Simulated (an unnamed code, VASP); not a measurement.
**GaAs: VASP beside the unnamed code**

One calculation is typed for both programs; each brings its own data sets and cutoff. How far apart do they land?

Calculated with the unnamed code; plane waves, with VASP 6.6.1 beside it; band structure at HSE06.

**1. Starting point**

It takes space group F-43m (No. 216, cubic). Conventional cell: a = 5.654 Å, b = 5.654 Å, c = 5.654 Å, α = 90.00°, β = 90.00°, γ = 90.00°. As has 4 Ga at 2.45 Å nearest. Nearest to Ga lie 4 As at 2.45 Å. Farther neighbours are not listed.

**2. VASP: band structure, HSE06**

Levels along a path test the potential and the projectors away from the mesh points.

Lines of VASP's logs that name or quote its potential files are left out.

INCAR reads:

```
SYSTEM = GaAs
PREC = Accurate
ENCUT = 350
EDIFF = 1E-06
NELM = 100
ISMEAR = 0
SIGMA = 0.03
LREAL = .FALSE.
ALGO = Normal
LHFCALC = .TRUE.
AEXX = 0.25
GGA = PE
HFSCREEN = 0.2
LASPH = .TRUE.
NBANDS = 15
PRECFOCK = Fast
LORBIT = 11
LWAVE = .FALSE.
LCHARG = .FALSE.
KPAR = 4
```

POSCAR reads:

```
GaAs
1.0
    0.0000000000      2.8268500000      2.8268500000
    2.8268500000      0.0000000000      2.8268500000
    2.8268500000      2.8268500000      0.0000000000
As Ga
1 1
Direct
    0.7500000000      0.7500000000      0.7500000000
    0.0000000000      0.0000000000      0.0000000000
```

KPOINTS reads:

```
Automatic mesh
0
Gamma
5 5 5
0 0 0
```

KPOINTS_OPT reads:

```
Line mode
10
Line-mode
Reciprocal
  0.00000000   0.00000000   0.00000000 GAMMA
  0.50000000   0.00000000   0.50000000 X

  0.50000000   0.00000000   0.50000000 X
  0.50000000   0.25000000   0.75000000 W

  0.50000000   0.25000000   0.75000000 W
  0.37500000   0.37500000   0.75000000 K

  0.37500000   0.37500000   0.75000000 K
  0.00000000   0.00000000   0.00000000 GAMMA

  0.00000000   0.00000000   0.00000000 GAMMA
  0.50000000   0.50000000   0.50000000 L

  0.50000000   0.50000000   0.50000000 L
  0.62500000   0.25000000   0.62500000 U

  0.62500000   0.25000000   0.62500000 U
  0.50000000   0.25000000   0.75000000 W

  0.50000000   0.25000000   0.75000000 W
  0.50000000   0.50000000   0.50000000 L

  0.50000000   0.50000000   0.50000000 L
  0.37500000   0.37500000   0.75000000 K

  0.62500000   0.25000000   0.62500000 U
  0.50000000   0.00000000   0.50000000 X
```

PAW data sets: As and Ga_d (PBE family, release 64).

On the command line:

```bash
$ mpirun -np 4 vasp_std
```

Numbers of over 12 decimals in the logs are rounded to 6 here.

Log:

```text
[banner, memory and clock lines left out]
running    4 mpi-ranks, on    1 nodes
 distrk:  each k-point on    1 cores,    4 groups
 distr:  one band on    1 cores,    1 groups

 POSCAR found type information on POSCAR AsGa
 POSCAR found :  2 types and       2 ions
 LDA part: xc-table for (Slater+PW92), standard interpolation
 found WAVECAR, reading the header
 POSCAR, INCAR and KPOINTS ok, starting setup
 FFT: planning ... GRIDC
 FFT: planning ... GRID_SOFT
 FFT: planning ... GRID
 reading WAVECAR
 the WAVECAR file was read successfully
 initial charge from wavefunction
 entering main loop
       N       E                     dE             d eps       ncg     rms          rms(c)
DAV:   1    -0.985223619242E+01   -0.98522E+01   -0.13004E+00   442   0.213E+01    0.227E+00
DAV:   2    -0.984475360475E+01    0.74826E-02   -0.77274E-02   364   0.428E+00    0.163E+00
DAV:   3    -0.984059705505E+01    0.41565E-02   -0.10124E-02   405   0.173E+00    0.961E-01
DAV:   4    -0.983965831663E+01    0.93874E-03   -0.15582E-03   392   0.436E-01    0.536E-01
DAV:   5    -0.983940992135E+01    0.24840E-03   -0.27037E-04   335   0.132E-01    0.304E-01
DAV:   6    -0.983934332832E+01    0.66593E-04   -0.53642E-05   385   0.617E-02    0.170E-01
DAV:   7    -0.983932084353E+01    0.22485E-04   -0.10812E-05   349   0.293E-02    0.942E-02
DAV:   8    -0.983931349266E+01    0.73509E-05   -0.33345E-06   349   0.144E-02    0.509E-02
DAV:   9    -0.983931144378E+01    0.20489E-05   -0.12800E-06   318   0.753E-03    0.271E-02
DAV:  10    -0.983931078359E+01    0.66019E-06   -0.44438E-07   220   0.451E-03
   1 F= -.98393108E+01 E0= -.98393108E+01  d E =-.758557E-25
 Start KPOINTS_OPT (optional k-point list driver)
k-point batch [1-10\100]
       N       E                     dE             ncg
DAV:   1    -0.503050875727E+03   -0.33154E+04      308
DAV:   2    -0.143026621646E+04   -0.92722E+03      321
DAV:   3    -0.150286714199E+04   -0.72601E+02      370
DAV:   4    -0.150482823385E+04   -0.19611E+01      391
DAV:   5    -0.150485183489E+04   -0.23601E-01      398
DAV:   6    -0.150485241507E+04   -0.58018E-03      461
DAV:   7    -0.150485242224E+04   -0.71739E-05      367
DAV:   8    -0.150485242237E+04   -0.12602E-06      318
[...]
k-point batch [91-100\100]
       N       E                     dE             ncg
DAV:   1    -0.618331458792E+03   -0.62113E+04      314
DAV:   2    -0.153096384115E+04   -0.91263E+03      342
DAV:   3    -0.159733281318E+04   -0.66369E+02      370
DAV:   4    -0.159868011427E+04   -0.13473E+01      386
DAV:   5    -0.159869708247E+04   -0.16968E-01      384
DAV:   6    -0.159869758955E+04   -0.50708E-03      441
DAV:   7    -0.159869759569E+04   -0.61367E-05      382
DAV:   8    -0.159869759582E+04   -0.12749E-06      318
```

Hardware: 4 MPI ranks of AMD EPYC 7R43 (Zen 3), shared host.

OUTCAR, selected parts (step 2):

```text
ion  position               nearest neighbor table
   1  0.750  0.750  0.750-   2 2.45   2 2.45   2 2.45   2 2.45
   2  0.000  0.000  0.000-   1 2.45   1 2.45   1 2.45   1 2.45

  LATTYP: Found a face centered cubic cell.
 ALAT       =     5.6537000000

 Subroutine GETGRP returns: Found 24 space group operations
 (whereof 24 operations were pure point group operations)

The static configuration has the point symmetry T_d .

 Found     10 irreducible k-points:

   k-points           NKPTS =     10   k-points in BZ     NKDIM =    125   number of bands    NBANDS=     15

   dimension x,y,z NGX =    24 NGY =   24 NGZ =   24
   dimension x,y,z NGXF=    48 NGYF=   48 NGZF=   48

   ENCUT  =  350.0 eV  25.72 Ry    5.07 a.u.   6.10  6.10  6.10*2*pi/ulx,y,z

   NELECT =      18.0000    total number of electrons

 k-points in reciprocal lattice and weights: Automatic mesh
   0.00000000  0.00000000  0.00000000       0.008
   0.20000000  0.00000000  0.00000000       0.064
   0.40000000  0.00000000  0.00000000       0.064
   0.20000000  0.20000000  0.00000000       0.048
   0.40000000  0.20000000  0.00000000       0.192
  -0.40000000  0.20000000  0.00000000       0.192
  -0.20000000  0.20000000  0.00000000       0.096
   0.40000000  0.40000000  0.00000000       0.048
  -0.40000000  0.40000000  0.00000000       0.096
  -0.40000000  0.40000000  0.20000000       0.192

  exchange ACFDT corr.  =         0.00000000  see jH, gK, PRB 81, 115126

 average (electrostatic) potential at core
       1 -46.5613       2 -59.3964

 E-fermi :   3.7135

 k-point     1 :       0.0000    0.0000    0.0000
  band No.  band energies     occupation
    ...
      5     -13.7882      2.00000
      6     -10.4606      2.00000
      7       3.5013      2.00000
      8       3.5013      2.00000
      9       3.5013      2.00000
     10       4.9501      0.00000
     11       8.0638      0.00000
     12       8.0638      0.00000
     13       8.0638      0.00000
     14      12.1025      0.00000
    ...

 k-point     2 :       0.2000    0.0000    0.0000
  band No.  band energies     occupation
    ...
      5     -13.7884      2.00000
      6      -9.9706      2.00000
      7       0.0590      2.00000
      8       2.9714      2.00000
      9       2.9714      2.00000
     10       5.9312      0.00000
     11       8.8033      0.00000
     12       8.8033      0.00000
     13       9.5942      0.00000
     14      13.3905      0.00000
    ...

 k-point     3 :       0.4000    0.0000    0.0000
  band No.  band energies     occupation
    ...
      5     -13.7864      2.00000
      6      -8.8303      2.00000
      7      -3.1458      2.00000
      8       2.3587      2.00000
      9       2.3587      2.00000
     10       5.3807      0.00000
     11       9.0300      0.00000
     12       9.0300      0.00000
     13      12.1930      0.00000
     14      13.9104      0.00000
    ...

  energy-cutoff  :      350.00
  volume of cell :       45.18
      direct lattice vectors                 reciprocal lattice vectors
     0.000000000  2.826850000  2.826850000    -0.176875321  0.176875321  0.176875321
     2.826850000  0.000000000  2.826850000     0.176875321 -0.176875321  0.176875321
     2.826850000  2.826850000  0.000000000     0.176875321  0.176875321 -0.176875321

 POSITION                                       TOTAL-FORCE (eV/Angst)
 -----------------------------------------------------------------------------------
      4.24027      4.24027      4.24027        -0.000000     -0.000000     -0.000000
      0.00000      0.00000      0.00000         0.000000      0.000000      0.000000
 -----------------------------------------------------------------------------------
    total drift:                               -0.000058     -0.000042     -0.000035

  FREE ENERGIE OF THE ION-ELECTRON SYSTEM (eV)
  ---------------------------------------------------
  free  energy   TOTEN  =        -9.8393107836 eV

  energy  without entropy=       -9.8393107836  energy(sigma->0) =       -9.83931078

 total charge
# of ion       s       p       d       tot
------------------------------------------
    1        1.214   1.656   0.031   2.901
    2        0.835   0.804  10.009  11.648
--------------------------------------------------
tot          2.049   2.459  10.041  14.549

[... 3 further parts left out ...]
```

The k-mesh is coarse for exact exchange; levels may shift by about 0.1 eV on a finer one.

(Part 1 of 2 ends here.)

[Lines on the potential files, build, host, timing and source positions are cut from VASP's logs without a mark.]

[Logs are printed without paths, hosts, clocks, repeated set-up lines and the standing remarks that a program may print on its own settings, such as how far it seeks lower states.]

[Hosts, paths, dates, database ids (printed as entryN), source tags and the programs' standing remarks are cut or masked in the printed files.]
